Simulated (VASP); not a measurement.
**KTlO$_{2}$ in VASP 6.6.1, single-point calculation**

INCAR

```
ENCUT = 520
METAGGA = MBJ
NSW = 0
EDIFF = 1E-7
PREC = Accurate
LWAVE = .FALSE.
SIGMA = 0.02
LCHARG = .FALSE.
MAGMOM = 1 1 -1 1
LREAL = .FALSE.
IBRION = -1
NBANDS = 25
NELM = 66
ISPIN = 2
ISMEAR = -1
ISIF = 2
LASPH = .TRUE.
```

KPOINTS

```
KPOINTS created by Atomic Simulation Environment
0
Gamma
8 8 8
0 0 0
```

POSCAR

```
K  Tl O
 1.0000000000000000
     1.7244060893860895    0.9955863198992880    6.1002391770235480
    -1.7244060893860895    0.9955863198992880    6.1002391770235480
     0.0000000000000000   -1.9911726397985769    6.1002391770235480
 K   Tl  O
   1   1   2
Cartesian
  0.0000000000000000 -0.0000000000000004  9.1503587655353229
 -0.0000000000000000  0.0000000000000000 -0.0000000000000000
  0.0000000000000000 -0.0000000000000009 13.3956279905396958
  0.0000000000000000 -0.0000000000000003  4.9050895405309465
```

The recommended PBE PAW datasets give the neutral cell 34 valence electrons.

Command

```
mpirun -np 1 vasp_std
```

OSZICAR

```
N       E                     dE             d eps       ncg     rms          rms(c)
DAV:   1     0.141993606672E+04    0.14199E+04   -0.17422E+04  6564   0.129E+03
DAV:   2     0.117753000417E+04   -0.24241E+03   -0.23187E+03  7587   0.348E+02
DAV:   3     0.116372358395E+04   -0.13806E+02   -0.13691E+02 10528   0.727E+01
DAV:   4     0.116343199516E+04   -0.29159E+00   -0.29091E+00  8584   0.846E+00
DAV:   5     0.116342861167E+04   -0.33835E-02   -0.33831E-02  8929   0.826E-01    0.177E+01
DAV:   6     0.116194541017E+04   -0.14832E+01   -0.43142E+01  8517   0.716E+01    0.220E+01
DAV:   7     0.116121399631E+04   -0.73141E+00   -0.79968E+00  7582   0.216E+01    0.113E+01
DAV:   8     0.116344538749E+04    0.22314E+01   -0.46844E+00  7526   0.137E+01    0.827E+00
DAV:   9     0.116428164966E+04    0.83626E+00   -0.21297E+00  6977   0.985E+00    0.397E+00
DAV:  10     0.116536888749E+04    0.10872E+01   -0.38523E-01  8193   0.461E+00    0.354E+00
...
DAV:  18     0.116688350197E+04    0.16991E+00   -0.10798E-01  7609   0.177E+00    0.453E-01
DAV:  19     0.116706531832E+04    0.18182E+00   -0.48423E-02  8060   0.119E+00    0.731E-01
DAV:  20     0.116697964613E+04   -0.85672E-01   -0.57172E-02  6939   0.123E+00    0.105E+00
DAV:  21     0.116699058610E+04    0.10940E-01   -0.14100E-02  6583   0.707E-01    0.833E-01
DAV:  22     0.116710241963E+04    0.11183E+00   -0.44292E-02  7076   0.109E+00    0.779E-01
DAV:  23     0.116699220804E+04   -0.11021E+00   -0.60664E-02  6741   0.139E+00    0.103E+00
DAV:  24     0.116695932191E+04   -0.32886E-01   -0.83675E-03  7012   0.578E-01    0.804E-01
DAV:  25     0.116701420066E+04    0.54879E-01   -0.14398E-02  6940   0.610E-01    0.739E-01
DAV:  26     0.116696369293E+04   -0.50508E-01   -0.23902E-02  6701   0.868E-01    0.925E-01
   1 F= 0.11669637E+04 E0= 0.11669637E+04  d E =-.549151E-12  mag=     0.0001
```

Standard output (part)

```
POSCAR found type information on POSCAR K TlO
 POSCAR found :  3 types and       4 ions
 LDA part: xc-table for (None), standard interpolation
 POSCAR, INCAR and KPOINTS ok, starting setup
 WAVECAR not read
 entering main loop
 hard stop encountered!  aborting job ...
|     The electronic self-consistency was not achieved in the given           |
|     number of steps (NELM). The forces and other quantities evaluated       |
|     might not be reliable so examine the results carefully. If you find     |
|     spurious results, we suggest increasing NELM, if you were close to      |
|     convergence or switching to a different ALGO or adjusting the           |
|     density mixing parameters otherwise.                                    |
 soft stop encountered!  aborting job ...
 deleting file STOPCAR
```

It was cut off at its time limit.

The run took about 16 min on one core of a shared host (Intel Xeon Platinum 8488C) and held 0.54 GiB at most.
